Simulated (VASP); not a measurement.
# A VASP study of FeP (r2SCAN): structure first, properties next, part 4 of 7

Wanted: the relaxed cell of FeP and its properties. The start is a cell from a database of measured crystal structures.

VASP 6.6.1; r2SCAN, spin-polarised from a ferromagnetic start; plane waves and PAW (Fe, P).

Still holding for the runs below: The magnetic state follows from one typed start and may not be the lowest. Experiment finds antiferromagnetic order in this phase (below 120 K, arxiv:2003.10968), so this ferromagnetic run describes another state.

So far, moment of the cell, from the last line of the log (μB): step 2 (full relaxation (r2SCAN)) 1.94.

## (6) Total and projected DOS (r2SCAN)

Here the states are counted by energy and projected on the atoms. The mesh is finer than in the run before.

INCAR

```
SYSTEM = FeP
PREC = Accurate
ENCUT = 400
EDIFF = 1E-06
NELM = 100
ISMEAR = -5
SIGMA = 0.05
LREAL = .FALSE.
ALGO = Normal
METAGGA = R2SCAN
LASPH = .TRUE.
NBANDS = 52
ISPIN = 2
MAGMOM = 0.545 0.545 0.545 0.545 -0.023 -0.023 -0.023 -0.023
LMAXMIX = 4
LORBIT = 11
LWAVE = .FALSE.
LCHARG = .FALSE.
KPAR = 4
NEDOS = 2001
```

POSCAR

```
FeP
1.0
    5.1333193509      0.0000000000      0.0000000000
    0.0000000000      3.0389749313      0.0000000000
    0.0000000000      0.0000000000      5.7100372204
Fe P
4 4
Direct
    0.0011990440      0.7500000000      0.2014574604
    0.9988009560      0.2500000000      0.7985425396
    0.4988009560      0.2500000000      0.7014574604
    0.5011990440      0.7500000000      0.2985425396
    0.8096038199      0.7500000000      0.5674199186
    0.1903961801      0.2500000000      0.4325800814
    0.6903961801      0.2500000000      0.0674199186
    0.3096038199      0.7500000000      0.9325800814
```

KPOINTS

```
Automatic mesh
0
Gamma
6 9 5
0 0 0
```

PAW data sets: Fe and P (PBE family, release 64).

Started as:

```console
$ mpirun -np 4 vasp_std
```

What it wrote:

```text
[... set-up lines as in an earlier step ...]
 entering main loop
       N       E                     dE             d eps       ncg     rms          rms(c)
DAV:   1     0.337150131031E+03    0.33715E+03   -0.17300E+04 12488   0.950E+02
DAV:   2    -0.724714310232E+02   -0.40962E+03   -0.37242E+03 12596   0.268E+02
DAV:   3    -0.110355711087E+03   -0.37884E+02   -0.34748E+02 14168   0.922E+01
DAV:   4    -0.111792845242E+03   -0.14371E+01   -0.14205E+01 15420   0.184E+01
DAV:   5    -0.111832320792E+03   -0.39476E-01   -0.39435E-01 15192   0.273E+00    0.385E+01
DAV:   6    -0.109659737956E+03    0.21726E+01   -0.57261E+01 15132   0.108E+02    0.320E+01
DAV:   7    -0.964295074210E+02    0.13230E+02   -0.29612E+01 15060   0.783E+01    0.101E+01
DAV:   8    -0.967618010946E+02   -0.33229E+00   -0.21485E+00 15088   0.625E+00    0.467E+00
DAV:   9    -0.966725224688E+02    0.89279E-01   -0.17548E-01 17052   0.524E+00    0.155E+00
DAV:  10    -0.966784224821E+02   -0.59000E-02   -0.42845E-02 18508   0.110E+00    0.665E-01
DAV:  11    -0.966806078227E+02   -0.21853E-02   -0.32643E-03 16300   0.432E-01    0.261E-01
DAV:  12    -0.966812515950E+02   -0.64377E-03   -0.10394E-03 15624   0.194E-01    0.123E-01
DAV:  13    -0.966812915403E+02   -0.39945E-04   -0.14465E-04 14900   0.867E-02    0.705E-02
DAV:  14    -0.966812868997E+02    0.46406E-05   -0.12594E-05 16068   0.306E-02    0.285E-02
DAV:  15    -0.966812787660E+02    0.81337E-05   -0.76772E-06 17364   0.308E-02    0.101E-02
DAV:  16    -0.966812782826E+02    0.48342E-06   -0.23704E-06  9932   0.108E-02
   1 F= -.96681278E+02 E0= -.96681278E+02  d E =0.000000E+00  mag=     1.9587
 -----------------------------------------------------------------------------
|                                                                             |
|           W    W    AA    RRRRR   N    N  II  N    N   GGGG   !!!           |
|           W    W   A  A   R    R  NN   N  II  NN   N  G    G  !!!           |
|           W    W  A    A  R    R  N N  N  II  N N  N  G       !!!           |
|           W WW W  AAAAAA  RRRRR   N  N N  II  N  N N  G  GGG   !            |
|           WW  WW  A    A  R   R   N   NN  II  N   NN  G    G                |
|           W    W  A    A  R    R  N    N  II  N    N   GGGG   !!!           |
|                                                                             |
|     Tetrahedron method does not include variations of the Fermi             |
|     occupations, so forces and stress will be inaccurate. We suggest        |
|     using a different smearing scheme ISMEAR = 1 or 2 for metals in         |
|     relaxations.                                                            |
|                                                                             |
 -----------------------------------------------------------------------------
```

It took 2.1 min on 4 MPI ranks of Intel Xeon 6975P-C (Granite Rapids), shared host; peak memory 1.5 GiB; 7.5 min of CPU time.

OUTCAR, selected parts (step 6):

```text
   k-points           NKPTS =     60   k-points in BZ     NKDIM =     60   number of bands    NBANDS=     52

   NELECT =      52.0000    total number of electrons

 E-fermi :   9.7743

 spin component 1
 k-point     1 :       0.0000    0.0000    0.0000
  band No.  band energies     occupation
    ...
     23       8.6698      1.00000
     24       8.7200      1.00000
     25       8.7535      1.00000
     26       9.0711      1.00000
     27       9.0780      1.06177
     28       9.9266      0.00000
     29      11.1625      0.00000
     30      11.4145      0.00000
     31      12.9520      0.00000
     32      13.0818      0.00000
    ...

 k-point     2 :       0.1667    0.0000    0.0000
  band No.  band energies     occupation
    ...
     23       8.5681      1.00000
     24       8.7428      1.00000
     25       9.0229      1.00000
     26       9.0688      1.00000
     27       9.4557      0.91630
     28       9.9732      0.00000
     29      11.5002      0.00000
     30      11.5518      0.00000
     31      12.4465      0.00000
     32      13.1917      0.00000
    ...

  Total       -0.2934748      0.2064595     -0.0846464      0.0000000      0.0000000      0.0000000
  in kB       -5.2785793      3.7134804     -1.5224911      0.0000000      0.0000000      0.0000000
  external PRESSURE =      -1.0291966 kB  Pullay stress =       0.0000000 kB

 POSITION                                       TOTAL-FORCE (eV/Angst)
 -----------------------------------------------------------------------------------
      0.00616      2.27923      1.15033        -0.015228      0.000000     -0.004752
      5.12716      0.75974      4.55971         0.015228      0.000000      0.004752
      2.56050      0.75974      4.00535         0.015228     -0.000000     -0.004752
      2.57281      2.27923      1.70469        -0.015228     -0.000000      0.004752
      4.15595      2.27923      3.23999         0.002617      0.000000      0.002401
      0.97736      0.75974      2.47005        -0.002617      0.000000     -0.002401
      3.54402      0.75974      0.38497        -0.002617      0.000000      0.002401
      1.58930      2.27923      5.32507         0.002617      0.000000     -0.002401
 -----------------------------------------------------------------------------------
    total drift:                                0.000000     -0.000000     -0.000000

  FREE ENERGIE OF THE ION-ELECTRON SYSTEM (eV)
  ---------------------------------------------------
  free  energy   TOTEN  =       -96.6812782826 eV

  energy  without entropy=      -96.6812782826  energy(sigma->0) =      -96.68127828

 magnetization (x)
# of ion       s       p       d       tot
------------------------------------------
    1        0.006  -0.000   0.543   0.549
    2        0.006  -0.000   0.543   0.549
    3        0.006  -0.000   0.543   0.549
    4        0.006  -0.000   0.543   0.549
    5       -0.003  -0.020   0.000  -0.023
    6       -0.003  -0.020   0.000  -0.023
    7       -0.003  -0.020   0.000  -0.023
    8       -0.003  -0.020   0.000  -0.023
--------------------------------------------------
tot          0.014  -0.083   2.171   2.101

[... 7 parts as in an earlier step ...]

[... 14 further parts left out ...]
```

With tetrahedra the forces and stress of a metal are not exact derivatives of the energy.

This step gave:

| Property | Result |
| --- | --- |
| irreducible k-points | 60 |
| free energy (TOTEN) | -96.6813 eV |
| Fermi energy | 9.774 eV |
| pressure | -0.1029 GPa |
| moment of the cell, from the last line of the log | 1.959 μB |
| DOS at the Fermi level | 2.123 states/eV/cell |

The density of states has structure finer than the step of the table below, so its rows give means over 0.5 eV, whole bins alone (the curve runs from -12.0 to 2.88 eV). Peaks (eV: height): total up -3.76: 6.27, -2.38: 5.90, -1.16: 7.77, -0.87: 7.36; total down -3.83: 5.11, -1.74: 4.71, -1.01: 5.39, -0.65: 6.60; Fe d up -2.67: 4.20, -2.38: 4.79, -1.16: 6.93, -0.87: 6.49; Fe d down -1.74: 3.84, -1.01: 4.65, -0.65: 5.89, 0.65: 3.45; P p up -7.58: 0.553, -4.62: 0.779, -4.33: 0.949, -3.76: 1.02.

States under -12.0 eV and over 2.9 eV are left out. Table of density of states by energy, zero at the Fermi level; means over each step; 7 of 12 lines; values in states/eV/cell:

```
energy (eV)  total up  total down  Fe d up  Fe d down  P p up  P p down  Fe p up
      -11.5      2.09        2.16    0.194      0.196  0.0405    0.0405    0.164
      -11.0      1.15       0.963    0.142      0.116  0.0150    0.0124   0.0844
      -10.5         0           0        0          0       0         0        0
      -10.0         0           0        0          0       0         0        0
       -9.5         0           0        0          0       0         0        0
       -9.0         0           0        0          0       0         0        0
       -8.5    0.0868      0.0906   0.0112     0.0104  0.0212    0.0226  0.00359
       -8.0      1.07        1.03    0.160      0.137   0.270     0.266   0.0653
       -7.5      1.78        1.74    0.291      0.251   0.454     0.457    0.124
       -7.0      1.63        1.58    0.325      0.272   0.409     0.412    0.112
       -6.5      1.41        1.31    0.344      0.279   0.352     0.343   0.0944
       -6.0      1.32        1.34    0.358      0.306   0.320     0.347   0.0929
       -5.5      1.86        1.63    0.581      0.432   0.456     0.430    0.151
       -5.0      2.06        1.82    0.764      0.555   0.481     0.470    0.163
       -4.5      3.51        2.56     1.66      0.990   0.743     0.630    0.233
       -4.0      4.16        3.83     2.15       1.68   0.750     0.888    0.320
       -3.5      4.09        3.63     2.32       1.68   0.564     0.689    0.344
       -3.0      2.40        2.79     1.71       1.67   0.168     0.323    0.106
       -2.5      4.52        2.47     3.61       1.80   0.157     0.128    0.110
       -2.0      3.27        3.72     2.73       2.95  0.0973    0.0981   0.0569
       -1.5      4.34        3.14     3.80       2.59  0.0821    0.0771   0.0627
       -1.0      6.45        4.15     5.72       3.60   0.143    0.0613    0.120
       -0.5      1.45        4.11     1.18       3.66  0.0663    0.0550   0.0575
        0.0     0.857        1.61    0.631       1.41  0.0687    0.0479   0.0428
        0.5      1.65        2.15     1.27       1.89   0.130    0.0689   0.0517
        1.0      2.10        2.58     1.49       2.12   0.213     0.152   0.0846
        1.5      1.72        2.69     1.06       2.04   0.234     0.223   0.0806
        2.0      2.47        2.35     1.42       1.51   0.356     0.302   0.0968
        2.5      1.49        2.44    0.716       1.43   0.296     0.349   0.0653
```

The finer mesh and the other smearing move the Fermi level by +0.00 eV from the 4×6×4 run, a small shift, which tests the Fermi level alone. Of the states within 0.3 eV of the Fermi level, the largest shares in the PAW spheres are Fe d 83 %. The rest lies in smaller channels or between the spheres.

(Continued in part 5 of 7.)

[Lines on the potential files, build, host, timing and source positions are cut from VASP's logs without a mark.]

[Logs are printed without paths, hosts, clocks, repeated set-up lines and the standing remarks that a program may print on its own settings, such as how far it seeks lower states.]

[Hosts, paths, dates, database ids (printed as entryN), source tags and the programs' standing remarks are cut or masked in the printed files.]

[A measured line is paired with the nearest computed mode of its activity, which favours agreement.]

[In band tables of VASP the shares of atoms and orbitals are scaled to a sum of 1 inside the atoms' spheres.]
